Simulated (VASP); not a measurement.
YBRh3, 5 atoms in the cell. The typed cell holds 5 atoms: a = 4.164 Å, b = 4.164 Å, c = 4.164 Å, α = 90.00°, β = 90.00°, γ = 90.00°.  The cell isn't the ideal one: atoms moved at random, drawn with an rms of 0.05 Å.

* Program: VASP 6.6.1
* Task: single point
* Functional: PBE
* Potentials or basis: VASP PAW PBE potentials, release 64 (Rh_pv, Y_sv, B)
* Cutoff: 520 eV
* k mesh: 7 × 7 × 7
* Occupations: fermi-dirac, width 0.05 eV
* Spin: no spin polarisation
* Further INCAR settings: ALGO = Normal; EDIFF = 1e-07; NBANDS = 38

Potentials or basis: VASP PAW PBE potentials, release 64 (Rh_pv, Y_sv, B).

Command:

```console
$ cat potpaw_PBE.64/Rh_pv/POTCAR potpaw_PBE.64/Y_sv/POTCAR potpaw_PBE.64/B/POTCAR > POTCAR
$ mpirun -np 1 vasp_std > vasp.out
```

Hardware: 1 thread of Intel(R) Xeon(R) Platinum 8559C (Emerald Rapids), on a shared host.

**Question.** How long does it take, and how much memory?

**Answer.** Wall time 6.5 min on 1 thread of Intel(R) Xeon(R) Platinum 8559C (Emerald Rapids), on a shared host, peak memory 0.51 GiB. Counts: scf iterations 17, k points 172.
